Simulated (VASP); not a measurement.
# BaF2 (Frankdicksonite): F into a neighbouring F vacancy, part 2 of 5

Wanted: the minimum-energy path in BaF2 (Frankdicksonite) for this move: F into a neighbouring F vacancy. The start is a cell from a database of measured crystal structures.

VASP 6.6.1; PBEsol; plane waves and PAW (Ba_sv, F).

So far. Step 2 (Relax the host): The run ended after 2 ionic steps, 0.001 eV below its first step, once forces and stress met EDIFFG = -0.02.

## (3) Relax the start

System of this step: Frankdicksonite. The cell holds 35 atoms: 12 Ba and 23 F. Its edges and angles: a = 8.741 Å, b = 8.741 Å, c = 13.112 Å, α = 60.0°, β = 60.0°, γ = 60.0°. It derives from BaF2 (Frankdicksonite). Nearest the centre at fractional (0.250, 0.250, 0.333): F25 at 1.54 Å, Ba5 at 2.18 Å, Ba8 at 2.21 Å, F18 at 3.45 Å, F28 at 3.45 Å, F15 at 3.46 Å, F31 at 3.46 Å, F30 at 3.46 Å. The cell carries charge +1.

A path needs two true minima; the start is relaxed with symmetry off.

This cell carries charge +1, set by NELECT and balanced by a uniform background.

The input, INCAR:

```
SYSTEM = Ba12F23
PREC = Normal
ENCUT = 400
EDIFF = 1E-05
NELM = 120
ISMEAR = 0
SIGMA = 0.05
LREAL = Auto
ALGO = Fast
GGA = PS
NELECT = 280
LORBIT = 11
LWAVE = .FALSE.
LCHARG = .FALSE.
NCORE = 6
IBRION = 2
NSW = 60
ISIF = 2
EDIFFG = -0.05
POTIM = 0.4
MAXMIX = 40
ISYM = 0
```

The input, POSCAR:

```
Ba12F23
1.0
    0.0000000000      6.1808363936      6.1808363936
    6.1808363936      0.0000000000      6.1808363936
    9.2712545904      9.2712545904      0.0000000000
Ba F
12 23
Direct
    0.0013047927     -0.0002355618      0.0009025372
    0.0042953534     -0.0028509710      0.3324228029
    0.0023987752     -0.0012190890      0.6663210743
    0.0004546354      0.5013144228     -0.0002417777
    0.0001479166      0.4982920379      0.3328832920
   -0.0013777761      0.5004314422      0.6676708728
    0.5008621137     -0.0008357672     -0.0011295590
    0.5041683534     -0.0009107868      0.3333459924
    0.5010473941     -0.0016129230      0.6618934145
    0.5013803234      0.4993228886     -0.0004593438
    0.4941634687      0.5046146740      0.3348254970
    0.4988140679      0.5033314779      0.6688523593
    0.3734361274      0.3771057563      0.5808206784
    0.3717324927      0.3760567170      0.9161973545
    0.3734290509      0.8762529663      0.2490092761
    0.3740839614      0.8742777760      0.5840207925
    0.3760002970      0.8750379066      0.9179222322
    0.8766962793      0.3716811570      0.2504474713
    0.8733230735      0.3796359668      0.5821392187
    0.8725042457      0.3764800359      0.9156366951
    0.8737647318      0.8730570960      0.2514119791
    0.8763593758      0.8721303120      0.5828576276
    0.8731802245      0.8714846161      0.9195182899
    0.1260884158      0.1229488444      0.0852495377
    0.1279389306      0.1228811737      0.4163301240
    0.1205945816      0.1246105390      0.7521922444
    0.1257110792      0.6267977198      0.0818975376
    0.1201145040      0.6260181777      0.4164055874
    0.1236340564      0.6242942390      0.7523770218
    0.6264804253      0.1250352412      0.0833075767
    0.6238438702      0.1258492835      0.4179907121
    0.6234852157      0.1192314520      0.7532873102
    0.6229716442      0.6224162002      0.0847567585
    0.6248031823      0.6279875235      0.4153929316
    0.6282577936      0.6256861503      0.7492716385
```

The input, KPOINTS:

```
Automatic mesh
0
Gamma
2 2 1
0 0 0
```

The projector-augmented-wave data sets are Ba_sv and F (PBE family, release 64).

Command:

```sh
mpirun -np 6 vasp_std
```

The program printed:

```text
[banner, memory and clock lines left out]
running    6 mpi-ranks, on    1 nodes
 distrk:  each k-point on    6 cores,    1 groups
 distr:  one band on    6 cores,    1 groups

 POSCAR found type information on POSCAR BaF
 POSCAR found :  2 types and      35 ions
 [... a notice as in an earlier step ...]

 [... a notice as in an earlier step ...]

 LDA part: xc-table for (Slater+PW92), standard interpolation
|                                                                             |
|           W    W    AA    RRRRR   N    N  II  N    N   GGGG   !!!           |
|           W    W   A  A   R    R  NN   N  II  NN   N  G    G  !!!           |
|           W    W  A    A  R    R  N N  N  II  N N  N  G       !!!           |
|           W WW W  AAAAAA  RRRRR   N  N N  II  N  N N  G  GGG   !            |
|           WW  WW  A    A  R   R   N   NN  II  N   NN  G    G                |
|           W    W  A    A  R    R  N    N  II  N    N   GGGG   !!!           |
|                                                                             |
|     Your reciprocal lattice and k-lattice belong to different lattice       |
|     classes:                                                                |
|                                                                             |
|        The reciprocal lattice is body-centered orthorhombic,                |
|        whereas your k-lattice is base-centered monoclinic.                  |
|                                                                             |
|     Results are often still useful ...                                      |
|                                                                             |

 POSCAR, INCAR and KPOINTS ok, starting setup
 FFT: planning ... GRIDC
 FFT: planning ... GRID_SOFT
 FFT: planning ... GRID
 WAVECAR not read
 entering main loop
       N       E                     dE             d eps       ncg     rms          rms(c)
DAV:   1     0.208072166057E+04    0.20807E+04   -0.12745E+05  1344   0.127E+03
DAV:   2    -0.410055774979E+02   -0.21217E+04   -0.20641E+04  1656   0.324E+02
DAV:   3    -0.215816481978E+03   -0.17481E+03   -0.17399E+03  1608   0.988E+01
DAV:   4    -0.223911469040E+03   -0.80950E+01   -0.80888E+01  1888   0.176E+01
DAV:   5    -0.224055142500E+03   -0.14367E+00   -0.14366E+00  1904   0.263E+00BRMIX: very serious problems
 the old and the new charge density differ
 old charge density:   281.00000 new  279.99999
    0.262E+01
RMM:   6    -0.206509066398E+03    0.17546E+02   -0.71934E+01  1344   0.168E+01    0.139E+01
RMM:   7    -0.206559212356E+03   -0.50146E-01   -0.11245E+01  1469   0.459E+00    0.889E+00
RMM:   8    -0.206460477202E+03    0.98735E-01   -0.24023E+00  1386   0.412E+00    0.155E+00
RMM:   9    -0.206525300827E+03   -0.64824E-01   -0.98490E-01  1792   0.147E+00    0.805E-01
RMM:  10    -0.206589393433E+03   -0.64093E-01   -0.15772E-01  1866   0.670E-01    0.341E-01
RMM:  11    -0.206605890403E+03   -0.16497E-01   -0.72415E-02  1906   0.445E-01    0.251E-01
RMM:  12    -0.206609207598E+03   -0.33172E-02   -0.37499E-02  2209   0.236E-01    0.111E-01
RMM:  13    -0.206610282393E+03   -0.10748E-02   -0.10815E-02  2164   0.155E-01    0.902E-02
RMM:  14    -0.206610764922E+03   -0.48253E-03   -0.66928E-03  2074   0.122E-01    0.388E-02
RMM:  15    -0.206611050992E+03   -0.28607E-03   -0.35407E-03  2102   0.826E-02    0.408E-02
RMM:  16    -0.206611189956E+03   -0.13896E-03   -0.17747E-03  1952   0.613E-02    0.146E-02
RMM:  17    -0.206611295305E+03   -0.10535E-03   -0.10429E-03  1711   0.374E-02    0.163E-02
RMM:  18    -0.206611329211E+03   -0.33906E-04   -0.35787E-04  1669   0.266E-02    0.682E-03
RMM:  19    -0.206611351803E+03   -0.22591E-04   -0.22471E-04  1629   0.198E-02    0.128E-02
RMM:  20    -0.206611358619E+03   -0.68165E-05   -0.97041E-05  1581   0.136E-02
   1 F= -.20661136E+03 E0= -.20661136E+03  d E =-.206611E+03
 curvature:   0.00 expect dE= 0.000E+00 dE for cont linesearch  0.000E+00
 trial: gam= 0.00000 g(F)=  0.396E+00 g(S)=  0.000E+00 ort = 0.000E+00 (trialstep = 0.100E+01)
 search vector abs. value=  0.396E+00
 bond charge predicted
       N       E                     dE             d eps       ncg     rms          rms(c)
DAV:   1    -0.206811121031E+03   -0.19977E+00   -0.53769E+01  1480   0.200E+01    0.137E+00
RMM:   2    -0.206960753304E+03   -0.14963E+00   -0.14734E+00  1344   0.309E+00    0.136E+00
RMM:   3    -0.206927683151E+03    0.33070E-01   -0.25215E-01  1344   0.122E+00    0.417E-01
RMM:   4    -0.206934891590E+03   -0.72084E-02   -0.63091E-02  1475   0.551E-01    0.629E-01
RMM:   5    -0.206933367547E+03    0.15240E-02   -0.29235E-02  1382   0.353E-01    0.293E-01
RMM:   6    -0.206932607412E+03    0.76013E-03   -0.89407E-03  1646   0.187E-01    0.139E-01
RMM:   7    -0.206932690717E+03   -0.83305E-04   -0.31184E-03  1755   0.108E-01    0.518E-02
RMM:   8    -0.206932772714E+03   -0.81997E-04   -0.95955E-04  2000   0.490E-02    0.233E-02
RMM:   9    -0.206932805176E+03   -0.32462E-04   -0.26420E-04  1709   0.272E-02    0.318E-02
RMM:  10    -0.206932802254E+03    0.29225E-05   -0.81846E-05  1192   0.147E-02
   2 F= -.20693280E+03 E0= -.20693280E+03  d E =-.321444E+00
[... from here on, the cycles between the ionic steps are left out ...]
   3 F= -.20712399E+03 E0= -.20712399E+03  d E =-.512634E+00
   4 F= -.20712514E+03 E0= -.20712514E+03  d E =-.513778E+00
   5 F= -.20718208E+03 E0= -.20718208E+03  d E =-.569402E-01
   6 F= -.20723613E+03 E0= -.20723613E+03  d E =-.110989E+00
   7 F= -.20726580E+03 E0= -.20726580E+03  d E =-.296751E-01
   8 F= -.20727433E+03 E0= -.20727433E+03  d E =-.382069E-01
   9 F= -.20728471E+03 E0= -.20728471E+03  d E =-.103809E-01
  10 F= -.20728924E+03 E0= -.20728924E+03  d E =-.149062E-01
  11 F= -.20728931E+03 E0= -.20728931E+03  d E =-.149734E-01
 curvature:  -3.43 expect dE=-0.538E-02 dE for cont linesearch -0.806E-06
 trial: gam= 0.25856 g(F)=  0.157E-02 g(S)=  0.000E+00 ort = 0.446E-04 (trialstep = 0.278E+01)
 search vector abs. value=  0.216E-02
 bond charge predicted
       N       E                     dE             d eps       ncg     rms          rms(c)
DAV:   1    -0.207285276671E+03    0.40251E-02   -0.36806E+00  1408   0.550E+00    0.270E-01
RMM:   2    -0.207292014823E+03   -0.67382E-02   -0.73577E-02  1344   0.745E-01    0.105E-01
RMM:   3    -0.207292076719E+03   -0.61896E-04   -0.58944E-03  1384   0.193E-01    0.722E-02
RMM:   4    -0.207292071657E+03    0.50616E-05   -0.20571E-03  1661   0.822E-02    0.563E-02
RMM:   5    -0.207292027694E+03    0.43964E-04   -0.51138E-04  1982   0.374E-02    0.352E-02
RMM:   6    -0.207292001077E+03    0.26616E-04   -0.18500E-04  1592   0.221E-02    0.293E-02
RMM:   7    -0.207291996095E+03    0.49826E-05   -0.11118E-04  1331   0.187E-02    0.256E-02
RMM:   8    -0.207291996081E+03    0.13224E-07   -0.40142E-05  1069   0.112E-02
  12 F= -.20729200E+03 E0= -.20729200E+03  d E =-.268956E-02
 trial-energy change:   -0.002690  1 .order   -0.002646   -0.004389   -0.000902
 step:   3.4326(harm=  3.4940)  dis= 0.00707  next Energy=  -207.292103 (dE=-0.280E-02)
 reached required accuracy - stopping structural energy minimisation
```

Wall time 9.9 min (6 MPI ranks of AMD EPYC 7R43, shared host); peak memory 1 GiB.

Parts of OUTCAR (step 3):

```text
NELECT = 280

 ion  position               nearest neighbor table
   1  0.001  1.000  0.001-  27 2.66  26 2.66  24 2.67  17 2.67  30 2.68  21 2.68  20 2.69  23 2.70
                             2 4.35   7 4.35   8 4.35   5 4.37   4 4.37  10 4.37   6 4.37  10 4.37
   2  0.004  0.997  0.332-  15 2.63  24 2.65  28 2.65  18 2.67  25 2.68  22 2.68  21 2.68  31 2.72
                            11 4.29   1 4.35   7 4.36   8 4.36   9 4.36   5 4.37   6 4.37   5 4.38
   3  0.002  0.999  0.666-  16 2.65  26 2.66  29 2.67  25 2.68  22 2.70  32 2.70  23 2.71  19 2.72
                             9 4.33  12 4.34   4 4.36   6 4.36   5 4.37   7 4.37   8 4.38   2 4.38
   4  0.000  0.501  1.000-  23 2.64  29 2.65  14 2.65  27 2.67  18 2.68  33 2.69  24 2.70  20 2.70
                            12 4.35   5 4.35   7 4.36   3 4.36   6 4.37   1 4.37  10 4.37  10 4.37
   5  0.000  0.498  0.333-  28 2.66  18 2.67  19 2.67  21 2.67  34 2.68  25 2.68  27 2.69   4 4.35
                             8 4.36  11 4.36   2 4.37   1 4.37   3 4.37   2 4.38  10 4.38  11 4.38
   6  0.999  0.500  0.668-  35 2.64  22 2.65  20 2.65  19 2.67  13 2.68  26 2.68  29 2.68  28 2.69
                            11 4.35  12 4.35  10 4.35   9 4.35   3 4.36   4 4.37   2 4.37   1 4.37
   7  0.501  0.999  0.999-  32 2.63  17 2.64  23 2.66  24 2.68  15 2.68  33 2.69  14 2.69  30 2.70
                             1 4.35   2 4.36   4 4.36  10 4.36  11 4.36  12 4.37   3 4.37  10 4.38
   8  0.504  0.999  0.333-  21 2.64  34 2.65  31 2.67  30 2.68  16 2.68  25 2.69  15 2.71   9 4.29
                             1 4.35   5 4.36  11 4.36   2 4.36  12 4.37  10 4.37   3 4.38   2 4.38
   9  0.501  0.998  0.662-  31 2.61  16 2.63  35 2.66  22 2.68  13 2.70  32 2.72  26 2.72  17 2.74
                             8 4.29  12 4.29   3 4.33   6 4.35  11 4.36   2 4.36   6 4.39  10 4.40
  10  0.501  0.499  1.000-  20 2.65  33 2.66  30 2.67  35 2.68  27 2.68  17 2.68  14 2.70  12 4.33
                             6 4.35   7 4.36   1 4.37   4 4.37   4 4.37   1 4.37   8 4.37   5 4.38
  11  0.494  0.505  0.335-  13 2.63  15 2.65  28 2.67  34 2.68  33 2.68  31 2.70  18 2.73   2 4.29
                             6 4.35   8 4.36   9 4.36   5 4.36   7 4.36   5 4.38   8 4.39  10 4.39
  12  0.499  0.503  0.669-  16 2.65  14 2.65  35 2.66  19 2.67  29 2.68  34 2.71  13 2.74  32 2.74
                             9 4.29  10 4.33   3 4.34   4 4.35   6 4.35   8 4.37   7 4.37   6 4.39
  13  0.373  0.377  0.581-  11 2.63   6 2.68   9 2.70  12 2.74
  14  0.372  0.376  0.916-  12 2.65   4 2.65   7 2.69  10 2.70
  15  0.373  0.876  0.249-   2 2.63  11 2.65   7 2.68   8 2.71
  16  0.374  0.874  0.584-   9 2.63  12 2.65   3 2.65   8 2.68
  17  0.376  0.875  0.918-   7 2.64   1 2.67  10 2.68   9 2.74
  18  0.877  0.372  0.250-   5 2.67   2 2.67   4 2.68  11 2.73
  19  0.873  0.380  0.582-   5 2.67   6 2.67  12 2.67   3 2.72
  20  0.873  0.376  0.916-  10 2.65   6 2.65   1 2.69   4 2.70
  21  0.874  0.873  0.251-   8 2.64   5 2.67   1 2.68   2 2.68
  22  0.876  0.872  0.583-   6 2.65   9 2.68   2 2.68   3 2.70
  23  0.873  0.871  0.920-   4 2.64   7 2.66   1 2.70   3 2.71
  24  0.126  0.123  0.085-   2 2.65   1 2.67   7 2.68   4 2.70
  25  0.128  0.123  0.416-   3 2.68   2 2.68   5 2.68   8 2.69
  26  0.121  0.125  0.752-   3 2.66   1 2.66   6 2.68   9 2.72
  27  0.126  0.627  0.082-   1 2.66   4 2.67  10 2.68   5 2.69
[...]
34  0.625  0.628  0.415-   8 2.65  11 2.68   5 2.68  12 2.71
  35  0.628  0.626  0.749-   6 2.64  12 2.66   9 2.66  10 2.68

 Found      4 irreducible k-points:

   k-points           NKPTS =      4   k-points in BZ     NKDIM =      4   number of bands    NBANDS=    168

   dimension x,y,z NGX =    48 NGY =   48 NGZ =   64
   dimension x,y,z NGXF=    96 NGYF=   96 NGZF=  128

   ENCUT  =  400.0 eV  29.40 Ry    5.42 a.u.  14.25 14.25 21.38*2*pi/ulx,y,z

 E-fermi :  -1.8359

 k-point     1 :       0.0000    0.0000    0.0000
  band No.  band energies     occupation
    ...
    136      -2.2650      2.00000
    137      -2.2625      2.00000
    138      -2.2295      2.00000
    139      -2.2175      2.00000
    140      -2.2072      2.00000
    141       3.8858      0.00000
    142       4.9507      0.00000
    143       5.0763      0.00000
    144       5.1445      0.00000
    145       5.1723      0.00000
    ...

 k-point     2 :       0.5000    0.0000    0.0000
  band No.  band energies     occupation
    ...
    136      -2.2129      2.00000
    137      -2.2057      2.00000
    138      -2.1821      2.00000
    139      -2.1667      2.00000
    140      -2.1484      2.00000
    141       4.3474      0.00000
    142       5.2213      0.00000
    143       5.3001      0.00000
    144       5.4030      0.00000
    145       5.4821      0.00000
    ...

  Total      -30.0868225    -30.0913794    -30.5365333      0.2715486     -0.0002396      0.0083517
  in kB      -68.0493384    -68.0596452    -69.0664788      0.6141792     -0.0005419      0.0188897
  external PRESSURE =     -68.3918208 kB  Pullay stress =       0.0000000 kB

  energy-cutoff  :      400.00
  volume of cell :      708.37
      direct lattice vectors                 reciprocal lattice vectors
     0.000000000  6.180836394  6.180836394    -0.080895201  0.080895201  0.080895201
     6.180836394  0.000000000  6.180836394     0.080895201 -0.080895201  0.080895201
     9.271254590  9.271254590  0.000000000     0.053930134  0.053930134 -0.053930134

 POSITION                                       TOTAL-FORCE (eV/Angst)
 -----------------------------------------------------------------------------------
      6.18913      0.00992      6.18136        -0.013835     -0.014875      0.009519
      3.07919      3.08006      0.01126        -0.005551     -0.004994     -0.000226
     12.36444     12.36516     12.35959         0.019273      0.018270     -0.015173
      3.09032      6.18792      9.25467         0.005528     -0.004462     -0.000766
      6.25439      9.21601      9.19140         0.000455      0.003545      0.013997
      9.24740      6.17965      3.10398        -0.006708      0.004247      0.005699
      6.18643      3.09093      9.25661        -0.002912      0.006468     -0.002514
      9.21558      6.25604      9.19555         0.007964     -0.011712      0.007834
      6.18221      9.24576      3.10781         0.000330     -0.003553     -0.002986
     12.26406     12.26484      6.28359        -0.014729     -0.019655      0.014830
      6.25138      6.24892      6.23935        -0.018236     -0.012389      0.004309
      9.29211      9.28990      6.13416         0.025345      0.025648     -0.031251
      7.72820      7.72419      4.65217        -0.002508      0.001340      0.012360
     10.81948     10.82265      4.61150         0.000078     -0.011115      0.007153
      7.73784      4.65438      7.71711        -0.014669      0.003866      0.000085
     10.80158      7.73537      7.71480         0.000859      0.002802     -0.013507
     13.90610     10.79666      7.74258        -0.005969     -0.008016      0.002057
      4.65366      7.73495      7.71169         0.006369     -0.007934      0.009280
      7.73491     10.80268      7.71020         0.005634     -0.006552     -0.005236
     10.79629     13.90721      7.74132        -0.007027     -0.005940      0.001815
      7.73544      7.73703     10.79774        -0.003386     -0.001034     -0.018624
     10.78262     10.78167     10.84809        -0.013764     -0.012757      0.025012
     13.93549     13.93585     10.78399         0.018952      0.023420     -0.019443
      1.55134      1.55354      1.53538        -0.008044     -0.010696      0.005872
      4.63174      4.63030      1.71524         0.003033      0.014650     -0.008268
      7.72516      7.72431      1.54015        -0.003483     -0.000169     -0.005971
      4.63758      1.72519      4.63004        -0.002760      0.004624      0.016086
      7.54660      4.62766      4.64482         0.007010     -0.001237     -0.010815
     10.83081      7.72001      4.61841         0.005953      0.004851      0.002255
      1.72362      4.63961      4.63603         0.005384     -0.001115      0.005906
      4.62621      7.54811      4.64597         0.010240      0.004628     -0.003866
      7.72228     10.82908      4.62388        -0.003007      0.007725     -0.009257
      4.63558      4.63348      7.54263        -0.003464      0.001063      0.006411
      7.74013      7.73867      7.70516         0.004961      0.008853     -0.009387
     10.79348     10.79106      7.76009         0.002683      0.002205      0.006811
 -----------------------------------------------------------------------------------
    total drift:                               -0.002326     -0.005176     -0.000826

  FREE ENERGIE OF THE ION-ELECTRON SYSTEM (eV)
  ---------------------------------------------------
  free  energy   TOTEN  =      -207.2919960814 eV

  energy  without entropy=     -207.2919960814  energy(sigma->0) =     -207.29199608

 total charge
# of ion       s       p       d       tot
------------------------------------------
    1        1.992   5.631   0.222   7.845
    2        1.992   5.631   0.224   7.847
    3        1.992   5.631   0.224   7.847
    4        1.992   5.631   0.223   7.846
    5        1.996   5.632   0.262   7.890
    6        1.993   5.632   0.228   7.853
    7        1.992   5.631   0.224   7.847
    8        1.996   5.632   0.262   7.890
    9        1.993   5.632   0.228   7.853
   10        1.996   5.630   0.257   7.883
   11        1.997   5.633   0.264   7.893
   12        1.994   5.635   0.238   7.867
   13        1.768   4.368   0.000   6.136
   14        1.768   4.367   0.000   6.135
   15        1.768   4.368   0.000   6.135
   16        1.767   4.366   0.000   6.133
   17        1.767   4.365   0.000   6.132
   18        1.768   4.368   0.000   6.136
   19        1.767   4.366   0.000   6.133
   20        1.767   4.365   0.000   6.132
   21        1.768   4.367   0.000   6.135
   22        1.767   4.363   0.000   6.130
   23        1.767   4.362   0.000   6.130
   24        1.768   4.366   0.000   6.134
   25        1.767   4.361   0.000   6.128
   26        1.767   4.364   0.000   6.131
   27        1.767   4.358   0.000   6.125
   28        1.767   4.361   0.000   6.129
   29        1.767   4.364   0.000   6.131
   30        1.767   4.358   0.000   6.125
   31        1.767   4.361   0.000   6.129
   32        1.767   4.364   0.000   6.131
   33        1.767   4.360   0.000   6.127
   34        1.769   4.375   0.000   6.145
   35        1.768   4.368   0.000   6.137
--------------------------------------------------
tot         64.575 167.967   2.856 235.398

[... 1 part as in an earlier step ...]

[... 4 further parts left out ...]
```

[end of part 2 of 5]

[Lines on the potential files, build, host, timing and source positions are cut from VASP's logs without a mark.]

[Logs are printed without paths, hosts, clocks, repeated set-up lines and the standing remarks that a program may print on its own settings, such as how far it seeks lower states.]

[Hosts, paths, dates, database ids (printed as entryN), source tags and the programs' standing remarks are cut or masked in the printed files.]

[Runs that stopped without an error message from VASP are left out.]
